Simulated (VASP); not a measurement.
# ScZn3 (Fm-3m) in VASP: further runs

ScZn3 is run at these levels: PBEsol; tasks: single point.

Everything below comes from runs of VASP 6.6.1. Logs are shortened: lines on timing, memory, paths and dates and some standing lists are left out, and cuts for length are marked.

### 1 The cell of the first run

Symmetry: Fm-3m, No. 225, cubic system. The conventional cell has a = 6.260 Å, b = 6.260 Å, c = 6.260 Å, α = 90.00°, β = 90.00°, γ = 90.00°. Within 3.6 Å of Sc (site symmetry m-3m) lie 14 Zn at 2.71 to 3.13 Å. Zn (site symmetry -43m) has 4 Sc at 2.71 Å and 10 Zn at 2.71 to 3.13 Å within 3.6 Å. Zn (site symmetry m-3m) has 8 Zn at 2.71 Å and 6 Sc at 3.13 Å within 3.6 Å.

### 2 Single point, PBEsol

File INCAR:

```
PREC = Accurate
ENCUT = 500
EDIFF = 1E-6
ISMEAR = -1
SIGMA = 0.1
LREAL = False
LASPH = True
NELM = 120
ALGO = Normal
ISIF = 2
LWAVE = False
LCHARG = False
GGA = PS
NBANDS = 32
GGA_COMPAT = False
```

File KPOINTS:

```
regular mesh
0
Gamma
  6 6 6
```

File POSCAR:

```
ScZn3
1.0
    0.0000000000      3.1298624770      3.1298624770
    3.1298624770      0.0000000000      3.1298624770
    3.1298624770      3.1298624770      0.0000000000
Sc Zn
1 3
Direct
    0.0000000000      0.0000000000      0.0000000000
    0.2500000000      0.2500000000      0.2500000000
    0.7500000000      0.7500000000      0.7500000000
    0.5000000000      0.5000000000      0.5000000000
```

Potentials or basis: VASP PAW PBE potentials, release 64 (Sc_sv, Zn).

Command:

```bash
cat potpaw_PBE.64/Sc_sv/POTCAR potpaw_PBE.64/Zn/POTCAR > POTCAR
mpirun -np 1 vasp_std > vasp.out
```

OUTCAR:

```text
PREC = Accurate
   ENCUT = 500
   EDIFF = 1E-6
   ISMEAR = -1
   LREAL = False
   LASPH = True
   NELM = 120
   ISIF = 2
   GGA = PS

 ion  position               nearest neighbor table
   1  0.000  0.000  0.000-   3 2.71   3 2.71   2 2.71   3 2.71   2 2.71   2 2.71   3 2.71   2 2.71
                             4 3.13   4 3.13   4 3.13   4 3.13   4 3.13   4 3.13
   2  0.250  0.250  0.250-   1 2.71   1 2.71   1 2.71   4 2.71   4 2.71   4 2.71   1 2.71   4 2.71

   3  0.750  0.750  0.750-   4 2.71   4 2.71   1 2.71   4 2.71   1 2.71   1 2.71   4 2.71   1 2.71

   4  0.500  0.500  0.500-   2 2.71   2 2.71   2 2.71   3 2.71   3 2.71   3 2.71   2 2.71   3 2.71
                             1 3.13   1 3.13   1 3.13   1 3.13   1 3.13   1 3.13

  LATTYP: Found a face centered cubic cell.
 ALAT       =     6.2597249540

  Lattice vectors:

 A1 = (   0.0000000000,   3.1298624770,   3.1298624770)
 A2 = (   3.1298624770,   0.0000000000,   3.1298624770)
 A3 = (   3.1298624770,   3.1298624770,   0.0000000000)

Analysis of symmetry for initial positions (statically):
=====================================================================
 Subroutine PRICEL returns:
 Original cell was already a primitive cell.

 Routine SETGRP: Setting up the symmetry group for a
 face centered cubic supercell.

 Subroutine GETGRP returns: Found 48 space group operations
 (whereof 48 operations were pure point group operations)
 out of a pool of 48 trial point group operations.

The static configuration has the point symmetry O_h .

Analysis of symmetry for dynamics (positions and initial velocities):
=====================================================================
 Subroutine PRICEL returns:
 Original cell was already a primitive cell.

 Routine SETGRP: Setting up the symmetry group for a
 face centered cubic supercell.

 Subroutine GETGRP returns: Found 48 space group operations
 (whereof 48 operations were pure point group operations)
 out of a pool of 48 trial point group operations.

The dynamic configuration has the point symmetry O_h .

 Subroutine INISYM returns: Found 48 space group operations
 (whereof 48 operations are pure point group operations),
 and found     1 'primitive' translations

----------------------------------------------------------------------------------------

                                     Primitive cell

  volume of cell :      61.3205

  direct lattice vectors                    reciprocal lattice vectors
     0.000000000  3.129862477  3.129862477    -0.159751428  0.159751428  0.159751428
     3.129862477  0.000000000  3.129862477     0.159751428 -0.159751428  0.159751428
     3.129862477  3.129862477  0.000000000     0.159751428  0.159751428 -0.159751428

  length of vectors
     4.426293963  4.426293963  4.426293963     0.276697590  0.276697590  0.276697590

  position of ions in fractional coordinates (direct lattice)
     0.000000000  0.000000000  0.000000000
     0.250000000  0.250000000  0.250000000
     0.750000000  0.750000000  0.750000000
     0.500000000  0.500000000  0.500000000

  ion indices of the primitive-cell ions
   primitive index   ion index
                 1           1
                 2           2
                 3           3
                 4           4

----------------------------------------------------------------------------------------

 KPOINTS: regular mesh

Automatic generation of k-mesh.
 Grid dimensions read from file:
 generate k-points for:    6    6    6

 Generating k-lattice:

  Cartesian coordinates                     Fractional coordinates (reciprocal lattice)
    -0.026625238  0.026625238  0.026625238     0.166666667  0.000000000  0.000000000
     0.026625238 -0.026625238  0.026625238     0.000000000  0.166666667  0.000000000
     0.026625238  0.026625238 -0.026625238     0.000000000  0.000000000  0.166666667

  Length of vectors
     0.046116265  0.046116265  0.046116265

  Shift w.r.t. Gamma in fractional coordinates (k-lattice)
     0.000000000  0.000000000  0.000000000

 Subroutine IBZKPT returns following result:
 ===========================================

 Found     16 irreducible k-points:

 Following reciprocal coordinates:
            Coordinates               Weight
  0.000000  0.000000  0.000000      1.000000
  0.166667  0.000000  0.000000      8.000000
  0.333333  0.000000  0.000000      8.000000
  0.500000  0.000000  0.000000      4.000000
  0.166667  0.166667  0.000000      6.000000
  0.333333  0.166667  0.000000     24.000000
[... 8 lines left out ...]
 -0.333333  0.333333  0.166667     24.000000
 -0.333333  0.500000  0.166667     12.000000
   k-points           NKPTS =     16   k-points in BZ     NKDIM =     16   number of bands    NBANDS=     32
   number of dos      NEDOS =    301   number of ions     NIONS =      4
   total plane-waves  NPLWV =  32768
   dimension x,y,z NGX =    32 NGY =   32 NGZ =   32
   dimension x,y,z NGXF=    64 NGYF=   64 NGZF=   64
   ions per type =               1   3
   NGX,Y,Z   is equivalent  to a cutoff of  12.02, 12.02, 12.02 a.u.
   NGXF,Y,Z  is equivalent  to a cutoff of  24.04, 24.04, 24.04 a.u.
 SYSTEM =  unknown system
   PREC   = accura    normal or accurate (medium, high low for compatibility)
   ISTART =      0    job   : 0-new  1-cont  2-samecut
   ICHARG =      2    charge: 1-file 2-atom 10-const
   ISPIN  =      1    spin polarized calculation?
   LNONCOLLINEAR =      F non collinear calculations
   LSORBIT =      F    spin-orbit coupling
   LASPH  =      T    aspherical Exc in radial PAW
   ENCUT  =  500.0 eV  36.75 Ry    6.06 a.u.   8.07  8.07  8.07*2*pi/ulx,y,z
   NELM   =    120;   NELMIN=  2; NELMDL= -5     # of ELM steps
   EDIFF  = 0.1E-05   stopping-criterion for ELM
   LREAL  =      F    real-space projection
   EDIFFG = 0.1E-04   stopping-criterion for IOM
   NSW    =      0    number of steps for IOM
   IBRION =     -1    ionic relax: 0-MD 1-quasi-New 2-CG
   NFREE  =      0    steps in history (QN), initial steepest desc. (CG)
   ISIF   =      2    stress and relaxation
   ISYM   =      2    0-nonsym 1-usesym 2-fastsym
   POTIM  = 0.5000    time-step for ionic-motion
   TEBEG  =    0.0;   TEEND  =   0.0 temperature during run
   PSTRESS=    0.0 pullay stress
   NELECT =      47.0000    total number of electrons
   NUPDOWN=      -1.0000    fix difference up-down
   EMIN   =  10.00;   EMAX   =-10.00  energy-range for DOS
   EFERMI =   0.00;   METHOD = LEGACY
   ISMEAR =    -1;   SIGMA  =   0.10  broadening in eV -4-tet -1-fermi 0-gaus
   EFERMI_NEDOS =   21; number of points for ismear=-14 and -15
   IALGO  =     38    algorithm
   IMIX   =      4    mixing-type and parameters
     AMIX     =   0.40;   BMIX     =  1.00
     AMIX_MAG =   1.60;   BMIX_MAG =  1.00
  volume/ion in A,a.u.               =      15.33       103.45
  Fermi-wavevector in a.u.,A,eV,Ry     =   1.498208  2.831203 30.540019  2.244628
  Thomas-Fermi vector in A             =   2.609997
   LORBIT       =      0    0 simple, 1 ext, 2 COOP (PROOUT), +10 PAW based schemes
   GGA     = PS    functional components
   LHFCALC =     F    Hartree Fock is set to
   AEXX    =    0.0000 exact exchange contribution
   IVDW    =     0    specifies the selected vdW correction
   LEPSILON=     F    determine dielectric tensor
   LRPA    =     F    only Hartree local field effects (RPA)
 non-spin polarized calculation
  energy-cutoff  :      500.00
  volume of cell :       61.32
 maximum number of plane-waves:      1588
   NGX = 17   NGY = 17   NGZ = 17

 number of electron      46.9999969 magnetization

 Free energy of the ion-electron system (eV)
  ---------------------------------------------------
  ext. energy  EPLUGINS =         0.00000000
  ---------------------------------------------------
  free energy    TOTEN  =       -12.60662737 eV

  energy without entropy =      -12.55767482  energy(sigma->0) =      -12.58215109

 E-fermi :   3.9768     XC(G=0): -11.8022

 val. band max:        3.9478795741   @ k =  -0.1667   0.1667   0.0000
 cond. band min:       4.1456397930   @ k =   0.5000   0.1667   0.0000
 fundamental gap:      0.1977602189
 Fermi energy:         3.9768470282

 k-point     1 :       0.0000    0.0000    0.0000
  band No.  band energies     occupation
      1     -45.2335      2.00000
      2     -24.0210      2.00000
      3     -24.0210      2.00000
      4     -24.0210      2.00000
      5      -5.6312      2.00000
      6      -4.0891      2.00000
[... 24 lines left out ...]
     31      10.4517      0.00000
     32      10.4517      0.00000

 k-point     2 :       0.1667    0.0000    0.0000
  band No.  band energies     occupation
      1     -45.2332      2.00000
      2     -24.0272      2.00000
      3     -24.0219      2.00000
      4     -24.0219      2.00000
      5      -5.2900      2.00000
      6      -4.0273      2.00000
[... 24 lines left out ...]
     31       9.2994      0.00000
     32       9.2994      0.00000

 k-point     3 :       0.3333    0.0000    0.0000
  band No.  band energies     occupation
      1     -45.2326      2.00000
      2     -24.0392      2.00000
      3     -24.0235      2.00000
      4     -24.0235      2.00000
      5      -4.4118      2.00000
      6      -3.8926      2.00000
[... 24 lines left out ...]
     31       9.1476      0.00000
     32       9.4783      0.00000

 k-point     4 :       0.5000    0.0000    0.0000
  band No.  band energies     occupation
      1     -45.2323      2.00000
      2     -24.0452      2.00000
      3     -24.0243      2.00000
      4     -24.0243      2.00000
      5      -3.9366      2.00000
      6      -3.8262      2.00000
[... 374 lines left out ...]
     31      10.1647      0.00000
     32      11.4590      0.00000

 k-point    15 :      -0.3333    0.3333    0.1667
  band No.  band energies     occupation
      1     -45.2320      2.00000
      2     -24.0396      2.00000
      3     -24.0336      2.00000
      4     -24.0273      2.00000
      5      -3.9945      2.00000
      6      -3.9650      2.00000
[... 24 lines left out ...]
     31      11.0473      0.00000
     32      11.6970      0.00000

 k-point    16 :      -0.3333    0.5000    0.1667
  band No.  band energies     occupation
      1     -45.2319      2.00000
      2     -24.0407      2.00000
      3     -24.0328      2.00000
      4     -24.0291      2.00000
      5      -4.0603      2.00000
      6      -4.0422      2.00000
[... 24 lines left out ...]
     31      10.9980      0.00000
     32      12.2511      0.00000

------------------------ aborting loop because EDIFF is reached ----------------------------------------

  FORCE on cell =-STRESS in cart. coord.  units (eV):
  Direction    XX          YY          ZZ          XY          YZ          ZX
  --------------------------------------------------------------------------------------
  -------------------------------------------------------------------------------------
  Total        0.0326642      0.0326642      0.0326642     -0.0000000     -0.0000000     -0.0000000
  in kB        0.8534468      0.8534468      0.8534468     -0.0000000     -0.0000000     -0.0000000
  external PRESSURE =       0.8534468 kB  Pullay stress =       0.0000000 kB

 VOLUME and BASIS-vectors are now :
 -----------------------------------------------------------------------------
  energy-cutoff  :      500.00
  volume of cell :       61.32
      direct lattice vectors                 reciprocal lattice vectors
     0.000000000  3.129862477  3.129862477    -0.159751428  0.159751428  0.159751428
     3.129862477  0.000000000  3.129862477     0.159751428 -0.159751428  0.159751428
     3.129862477  3.129862477  0.000000000     0.159751428  0.159751428 -0.159751428

 POSITION                                       TOTAL-FORCE (eV/Angst)
 -----------------------------------------------------------------------------------
      0.00000      0.00000      0.00000        -0.000000      0.000000     -0.000000
      1.56493      1.56493      1.56493        -0.000000     -0.000000     -0.000000
      4.69479      4.69479      4.69479         0.000000      0.000000      0.000000
      3.12986      3.12986      3.12986        -0.000000      0.000000      0.000000
 -----------------------------------------------------------------------------------
    total drift:                                0.000000     -0.000000      0.000000

  FREE ENERGIE OF THE ION-ELECTRON SYSTEM (eV)
  ---------------------------------------------------
  free  energy   TOTEN  =       -12.6066273667 eV

  energy  without entropy=      -12.5576748226  energy(sigma->0) =      -12.58215109
```

It took 44 s on 1 thread of AMD EPYC 7R13, shared host; peak memory 0.15 GiB.

Results:

| Property | Result |
| --- | --- |
| Free energy | -12.6066 eV |
| Pressure | 0.1 GPa |
| Band gap on the k mesh | zero (an odd number of electrons rules out a gap without spin polarisation) |

Caveat: the PAW data sets were made with another functional, which shifts forces and pressure a little.

### 3 Single point, PBEsol

This run uses another cell than the first one, of 15.72 Å³/atom.

File INCAR:

```
  PREC = Accurate
  ENCUT = 500
  EDIFF = 1E-6
  ISMEAR = -1
  SIGMA = 0.1
  LREAL = False
  LASPH = True
  NELM = 120
  ALGO = Normal
  ISIF = 2
  LWAVE = False
  LCHARG = False
  GGA = PS
  NBANDS = 32
  GGA_COMPAT = False
```

KPOINTS is that of step 2.

File POSCAR:

```
ScZn3
1.0
    0.0000000000      3.1563880000      3.1563880000
    3.1563880000      0.0000000000      3.1563880000
    3.1563880000      3.1563880000      0.0000000000
Sc Zn
1 3
Direct
    0.0000000000      0.0000000000      0.0000000000
    0.2500000000      0.2500000000      0.2500000000
    0.7500000000      0.7500000000      0.7500000000
    0.5000000000      0.5000000000      0.5000000000
```

Potentials or basis: VASP PAW PBE potentials, release 64 (Sc_sv, Zn).

Command:

```bash
cat potpaw_PBE.64/Sc_sv/POTCAR potpaw_PBE.64/Zn/POTCAR > POTCAR
mpirun -np 1 vasp_std > vasp.out
```

Wall time 79 s (1 thread of AMD EPYC 7R13, shared host); peak memory 0.18 GiB.

Results (log left out):

* Free energy: -12.5987 eV
* Pressure: -2.1 GPa
* Band gap on the k mesh: zero (an odd number of electrons rules out a gap without spin polarisation)

Levels at points of the mesh, in eV from the Fermi level:
```csv
k point,band 21,band 22,band 23,band 24,band 25,band 26,band 27,band 28
"(0.00, 0.00, 0.00)",-0.81,-0.81,-0.81,1.55,1.57,1.57,2.95,2.95
"(0.50, 0.00, 0.00)",-6.01,-1.15,-1.15,1.16,1.23,1.64,1.64,2.59
"(0.50, 0.50, 0.00)",-5.22,-2.77,-1.72,-1.72,1.33,1.64,1.64,1.83
```

Caveat: the PAW data sets were made with another functional, which shifts forces and pressure a little.

The gap in the log of VASP goes by the Fermi energy; the results here count the filled bands.